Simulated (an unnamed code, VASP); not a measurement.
**SmClO in two plane-wave programs**

Wanted: the spread between two codes on one cell, functional and k mesh.

Main program and level: unnamed code; plane waves, with VASP 6.6.1 beside it; band structure at LDA, band structure at PBE and band structure at LDA, DFT+U.

The database entry behind the starting cell differs from later determinations by our own check (rounded inner coordinates), so it need not match the best structure at ambient conditions.

In doubt: warnings of the run leave room for a lower electronic state, so energies may not be the lowest and differences between runs may mislead; a part-filled 4f shell, where there is one, can sit in one of many states, so energies may not be the lowest and differences between runs may mislead; derivatives with an open 4f shell can jump between states, which bears on forces and vibrations.

## 1. The starting structure

Symmetry: P4/nmm, No. 129, tetragonal system. The conventional cell has a = 3.982 Å, b = 3.982 Å, c = 6.721 Å, α = 90.00°, β = 90.00°, γ = 90.00°. Nearest to Sm lie 4 O at 2.30 Å and 6 Cl at 3.09 to 3.63 Å and 4 Sm at 3.63 Å. Nearest to Cl lie 6 Sm at 3.09 to 3.63 Å. O has 4 Sm at 2.30 Å nearest. Farther neighbours and most contacts between anions are not listed.

## 2. VASP: band structure, LDA

The same path points are solved in both programs, so levels can be compared one by one.

Lines of VASP's logs that name or quote its potential files are left out.

The input, INCAR:

```
SYSTEM = SmClO
PREC = Accurate
ENCUT = 460
EDIFF = 1E-06
NELM = 150
ISMEAR = 0
SIGMA = 0.03
LREAL = .FALSE.
ALGO = Normal
GGA = CA
NBANDS = 48
ISPIN = 2
MAGMOM = 5 -5 0 0 0 0
LMAXMIX = 6
AMIX = 0.2
BMIX = 1E-04
AMIX_MAG = 0.8
BMIX_MAG = 1E-04
LORBIT = 11
LWAVE = .FALSE.
LCHARG = .FALSE.
KPAR = 4
```

The input, POSCAR:

```
SmClO
1.0
    3.9820000000      0.0000000000      0.0000000000
    0.0000000000      3.9820000000      0.0000000000
    0.0000000000      0.0000000000      6.7210000000
Sm Cl O
2 2 2
Direct
    0.5000000000      0.0000000000      0.8300000000
    0.0000000000      0.5000000000      0.1700000000
    0.5000000000      0.0000000000      0.3700000000
    0.0000000000      0.5000000000      0.6300000000
    0.5000000000      0.5000000000      0.0000000000
    0.0000000000      0.0000000000      0.0000000000
```

The input, KPOINTS:

```
Automatic mesh
0
Gamma
6 6 4
0 0 0
```

The input, KPOINTS_OPT:

```
Line mode
8
Line-mode
Reciprocal
  0.00000000   0.00000000   0.00000000 GAMMA
  0.00000000   0.50000000   0.00000000 X

  0.00000000   0.50000000   0.00000000 X
  0.50000000   0.50000000   0.00000000 M

  0.50000000   0.50000000   0.00000000 M
  0.00000000   0.00000000   0.00000000 GAMMA

  0.00000000   0.00000000   0.00000000 GAMMA
  0.00000000   0.00000000   0.50000000 Z

  0.00000000   0.00000000   0.50000000 Z
  0.00000000   0.50000000   0.50000000 R

  0.00000000   0.50000000   0.50000000 R
  0.50000000   0.50000000   0.50000000 A

  0.50000000   0.50000000   0.50000000 A
  0.00000000   0.00000000   0.50000000 Z

  0.00000000   0.50000000   0.00000000 X
  0.00000000   0.50000000   0.50000000 R

  0.50000000   0.50000000   0.00000000 M
  0.50000000   0.50000000   0.50000000 A
```

PAW data sets: Sm, Cl and O (PBE family, release 64).

Launch:

```
$ mpirun -np 4 vasp_std
```

Numbers of over 12 decimals in the logs are rounded to 6 here.

Log:

```text
[banner, memory and clock lines left out]
running    4 mpi-ranks, on    1 nodes
 distrk:  each k-point on    1 cores,    4 groups
 distr:  one band on    1 cores,    1 groups

 POSCAR found type information on POSCAR SmClO
 POSCAR found :  3 types and       6 ions
|                                                                             |
|               ----> ADVICE to this user running VASP <----                  |
|                                                                             |
|     You enforced a specific xc type in the INCAR file but a different       |
|     [... a line on the potential file left out ...]
|     I HOPE YOU KNOW WHAT YOU ARE DOING!                                     |
|                                                                             |

 LDA part: xc-table for (Slater(with rela. corr.)+CA(PZ))
 , standard interpolation
 POSCAR, INCAR and KPOINTS ok, starting setup
 FFT: planning ... GRIDC
 FFT: planning ... GRID_SOFT
 FFT: planning ... GRID
 WAVECAR not read
 entering main loop
       N       E                     dE             d eps       ncg     rms          rms(c)
DAV:   1     0.478637974130E+03    0.47864E+03   -0.19442E+04  9032   0.447E+03
DAV:   2     0.557895687316E+02   -0.42285E+03   -0.35381E+03  9656   0.566E+02
DAV:   3    -0.437669679957E+02   -0.99557E+02   -0.95016E+02  9296   0.205E+02
DAV:   4    -0.540498990242E+02   -0.10283E+02   -0.10151E+02 10584   0.551E+01
DAV:   5    -0.556517018164E+02   -0.16018E+01   -0.15791E+01 11320   0.236E+01    0.522E+01
DAV:   6    -0.516193685283E+02    0.40323E+01   -0.15485E+01 10528   0.580E+01    0.682E+01
DAV:   7    -0.520477949909E+02   -0.42843E+00   -0.49546E+00  9512   0.111E+01    0.556E+01
DAV:   8    -0.521335546153E+02   -0.85760E-01   -0.45355E-01 11400   0.457E+00    0.406E+01
DAV:   9    -0.521251634079E+02    0.83912E-02   -0.71377E-01 10912   0.133E+01    0.279E+01
DAV:  10    -0.521279821355E+02   -0.28187E-02   -0.22145E+00  9712   0.368E+01    0.143E+01
DAV:  11    -0.520571478116E+02    0.70834E-01   -0.18073E-01 10408   0.565E+00    0.896E+00
DAV:  12    -0.519901293163E+02    0.67018E-01   -0.19965E-01  9288   0.119E+01    0.681E+00
DAV:  13    -0.520026525151E+02   -0.12523E-01   -0.58038E-01 10552   0.673E+00    0.544E+00
DAV:  14    -0.519935755076E+02    0.90770E-02   -0.12462E-01  9688   0.682E+00    0.460E+00
[...]
DAV:  25    -0.519930994513E+02    0.26230E-04   -0.10932E-04  8760   0.136E-01    0.820E-01
DAV:  26    -0.519930874248E+02    0.12027E-04   -0.33147E-05  9496   0.546E-02    0.662E-01
DAV:  27    -0.519930842330E+02    0.31918E-05   -0.13144E-05  7128   0.966E-02    0.546E-01
DAV:  28    -0.519930786808E+02    0.55523E-05   -0.12049E-05  8936   0.293E-02    0.428E-01
DAV:  29    -0.519930743576E+02    0.43231E-05   -0.35053E-06  6240   0.157E-02    0.355E-01
DAV:  30    -0.519930717994E+02    0.25582E-05   -0.21627E-06  4384   0.197E-02    0.285E-01
DAV:  31    -0.519930664379E+02    0.53615E-05   -0.18295E-05  9256   0.301E-02    0.138E-01
DAV:  32    -0.519930656430E+02    0.79498E-06   -0.79351E-07  4208   0.121E-02
   1 F= -.51993066E+02 E0= -.51983647E+02  d E =-.188382E-01  mag=    -0.0000
 Start KPOINTS_OPT (optional k-point list driver)
k-point batch [1-30\72]
       N       E                     dE             ncg
DAV:   1     0.385729470391E+04   -0.24100E+05     9048
DAV:   2    -0.826627977265E+04   -0.12124E+05     9288
DAV:   3    -0.112838382474E+05   -0.30176E+04     9064
DAV:   4    -0.116221308852E+05   -0.33829E+03    10432
DAV:   5    -0.116802455416E+05   -0.58115E+02    11088
DAV:   6    -0.116874110803E+05   -0.71655E+01    10504
DAV:   7    -0.116880446667E+05   -0.63359E+00    10104
DAV:   8    -0.116881225857E+05   -0.77919E-01     9648
DAV:   9    -0.116881281900E+05   -0.56043E-02     9824
DAV:  10    -0.116881288700E+05   -0.68007E-03     9224
DAV:  11    -0.116881289158E+05   -0.45724E-04     8472
DAV:  12    -0.116881289233E+05   -0.75310E-05     6640
DAV:  13    -0.116881289240E+05   -0.74862E-06     4792
[...]
k-point batch [61-72\72]
       N       E                     dE             ncg
DAV:   1     0.276407647519E+05   -0.20297E+05     3600
DAV:   2     0.229202036958E+05   -0.47206E+04     3720
DAV:   3     0.217487123458E+05   -0.11715E+04     3640
DAV:   4     0.216140462581E+05   -0.13467E+03     4200
DAV:   5     0.215918327579E+05   -0.22214E+02     4432
DAV:   6     0.215889634456E+05   -0.28693E+01     4216
DAV:   7     0.215886945798E+05   -0.26887E+00     4176
DAV:   8     0.215886641265E+05   -0.30453E-01     3848
DAV:   9     0.215886616499E+05   -0.24766E-02     4072
DAV:  10     0.215886613230E+05   -0.32691E-03     3600
DAV:  11     0.215886613005E+05   -0.22487E-04     3592
DAV:  12     0.215886612968E+05   -0.37243E-05     2720
DAV:  13     0.215886612964E+05   -0.35918E-06     2168
```

Parts of OUTCAR (step 2):

```text
ion  position               nearest neighbor table
   1  0.500  0.000  0.830-   5 2.30   6 2.30   5 2.30   6 2.30   3 3.09
   2  0.000  0.500  0.170-   5 2.30   6 2.30   6 2.30   5 2.30   4 3.09
   3  0.500  0.000  0.370-   1 3.09
   4  0.000  0.500  0.630-   2 3.09
   5  0.500  0.500  0.000-   1 2.30   2 2.30   1 2.30   2 2.30
   6  0.000  0.000  0.000-   1 2.30   2 2.30   2 2.30   1 2.30

  LATTYP: Found a simple tetragonal cell.
 ALAT       =     3.9820000000
 C/A-ratio  =     1.6878453039

 Subroutine GETGRP returns: Found 16 space group operations
 (whereof  8 operations were pure point group operations)

The static configuration has the point symmetry D_2d.
 The point group associated with its full space group is D_4h.

 Found     30 irreducible k-points:

   k-points           NKPTS =     30   k-points in BZ     NKDIM =     30   number of bands    NBANDS=     48

   dimension x,y,z NGX =    28 NGY =   28 NGZ =   48
   dimension x,y,z NGXF=    56 NGYF=   56 NGZF=   96

   ENCUT  =  460.0 eV  33.81 Ry    5.81 a.u.   6.96  6.96 11.75*2*pi/ulx,y,z

   NELECT =      58.0000    total number of electrons

 k-points in reciprocal lattice and weights: Automatic mesh
   0.00000000  0.00000000  0.00000000       0.007
   0.16666667  0.00000000  0.00000000       0.028
   0.33333333  0.00000000  0.00000000       0.028
   0.50000000  0.00000000  0.00000000       0.014
   0.16666667  0.16666667  0.00000000       0.028
   0.33333333  0.16666667  0.00000000       0.056
   0.50000000  0.16666667  0.00000000       0.028
   0.33333333  0.33333333  0.00000000       0.028
   0.50000000  0.33333333  0.00000000       0.028
[...]
0.50000000  0.33333333  0.50000000       0.028
   0.50000000  0.50000000  0.50000000       0.007

 average (electrostatic) potential at core
       1 -41.2175       2 -41.2175       3 -91.9333       4 -91.9333       5 -70.9476
       6 -70.9476

 E-fermi :   2.8110

 spin component 1
 k-point     1 :       0.0000    0.0000    0.0000
  band No.  band energies     occupation
    ...
     25       2.5242      1.00000
     26       2.5242      1.00000
     27       2.5455      1.00000
     28       2.6495      1.00000
     29       2.7663      0.98243
     30       2.8542      0.02097
     31       2.8542      0.02097
     32       5.4815      0.00000
     33       5.8303      0.00000
     34       6.0846      0.00000
    ...

 k-point     2 :       0.1667    0.0000    0.0000
  band No.  band energies     occupation
    ...
     25       2.5141      1.00000
     26       2.5152      1.00000
     27       2.5953      1.00000
     28       2.7240      0.99998
     29       2.7855      0.88542
     30       2.8142      0.44039
     31       2.8494      0.03534
     32       5.5818      0.00000
     33       5.8546      0.00000
     34       6.0592      0.00000
    ...

 k-point     3 :       0.3333    0.0000    0.0000
  band No.  band energies     occupation
    ...
     25       2.4953      1.00000
     26       2.5408      1.00000
     27       2.6630      1.00000
     28       2.7587      0.99313
     29       2.7940      0.78859
     30       2.8200      0.33589
     31       2.8888      0.00012
     32       5.7350      0.00000
     33       5.8915      0.00000
     34       6.0300      0.00000
    ...

 k-point     4 :       0.5000    0.0000    0.0000
  band No.  band energies     occupation
    ...
     24       1.0045      1.00000
     25       2.4857      1.00000
     26       2.5681      1.00000
     27       2.6952      1.00000
     28       2.7321      0.99990
     29       2.8214      0.31152
     30       2.8266      0.23208
     31       2.9195      0.00000
     32       5.8032      0.00000
     33       5.9190      0.00000
    ...

 k-point     5 :       0.1667    0.1667    0.0000
  band No.  band energies     occupation
    ...
     26       2.5158      1.00000
     27       2.6133      1.00000
     28       2.7774      0.94377
     29       2.7817      0.91657
     30       2.8107      0.50540
     31       2.8512      0.02913
     32       5.6575      0.00000
     33       5.8586      0.00000
     34       6.0432      0.00000
     35       6.0980      0.00000
    ...

 k-point     6 :       0.3333    0.1667    0.0000
  band No.  band energies     occupation
    ...
     25       2.5084      1.00000
     26       2.5445      1.00000
     27       2.6705      1.00000
     28       2.7289      0.99995
     29       2.8056      0.60114
     30       2.8612      0.00904
     31       2.9095      0.00000
     32       5.7818      0.00000
     33       5.8764      0.00000
     34       6.0176      0.00000
    ...

  Total       -3.9152234     -3.9152234     -3.0618760      0.0000000     -0.0000000      0.0000000
  in kB      -58.8614177    -58.8614177    -46.0322045      0.0000000     -0.0000000      0.0000000
  external PRESSURE =     -54.5850133 kB  Pullay stress =       0.0000000 kB

  energy-cutoff  :      460.00
  volume of cell :      106.57
      direct lattice vectors                 reciprocal lattice vectors
     3.982000000  0.000000000  0.000000000     0.251130085  0.000000000  0.000000000
     0.000000000  3.982000000  0.000000000     0.000000000  0.251130085  0.000000000
     0.000000000  0.000000000  6.721000000     0.000000000  0.000000000  0.148787383

 POSITION                                       TOTAL-FORCE (eV/Angst)
 -----------------------------------------------------------------------------------
      1.99100      0.00000      5.57843        -0.000000     -0.000000     -0.192824
      0.00000      1.99100      1.14257         0.000000     -0.000000      0.192824
      1.99100      0.00000      2.48677         0.000000      0.000000     -0.060000
      0.00000      1.99100      4.23423         0.000000     -0.000000      0.060000
      1.99100      1.99100      0.00000         0.000000      0.000000      0.000000
      0.00000      0.00000      0.00000         0.000000     -0.000000      0.000000
 -----------------------------------------------------------------------------------
    total drift:                                0.000000      0.000000      0.000000

  FREE ENERGIE OF THE ION-ELECTRON SYSTEM (eV)
  ---------------------------------------------------
  free  energy   TOTEN  =       -51.9930656430 eV

  energy  without entropy=      -51.9742274516  energy(sigma->0) =      -51.98364655

 total charge
# of ion       s       p       d       f       tot
--------------------------------------------------
    1        2.017   5.627   0.524   5.248  13.416
    2        2.017   5.627   0.524   5.248  13.416
    3        1.581   3.489   0.000   0.000   5.070
    4        1.581   3.489   0.000   0.000   5.070
    5        1.564   3.443   0.000   0.000   5.007
    6        1.564   3.443   0.000   0.000   5.007
--------------------------------------------------
tot         10.324  25.118   1.048  10.496  46.986

 magnetization (x)
# of ion       s       p       d       f       tot
--------------------------------------------------
    1       -0.009  -0.065   0.042   5.047   5.014
    2        0.009   0.065  -0.042  -5.047  -5.014
    3       -0.000   0.005   0.000   0.000   0.005
    4        0.000  -0.005   0.000   0.000  -0.005
    5        0.000   0.000   0.000   0.000   0.000
    6        0.000   0.000   0.000   0.000   0.000
--------------------------------------------------
tot          0.000   0.000  -0.000   0.000   0.000

[... 1 further part left out ...]
```

Without U or exact exchange the f electrons of Sm come out too delocalised, which can shrink the cell and pin f bands at the Fermi level. The PAW data sets were made with PBE, a small mismatch for LDA. Oxides and halides of Sm are often magnetic insulators, and a metal at this level, without U or exact exchange, may be an artefact.

(Part 1 of 3 ends here.)

[Lines on the potential files, build, host, timing and source positions are cut from VASP's logs without a mark.]

[Logs are printed without paths, hosts, clocks, repeated set-up lines and the standing remarks that a program may print on its own settings, such as how far it seeks lower states.]

[Hosts, paths, dates, database ids (printed as entryN), source tags and the programs' standing remarks are cut or masked in the printed files.]
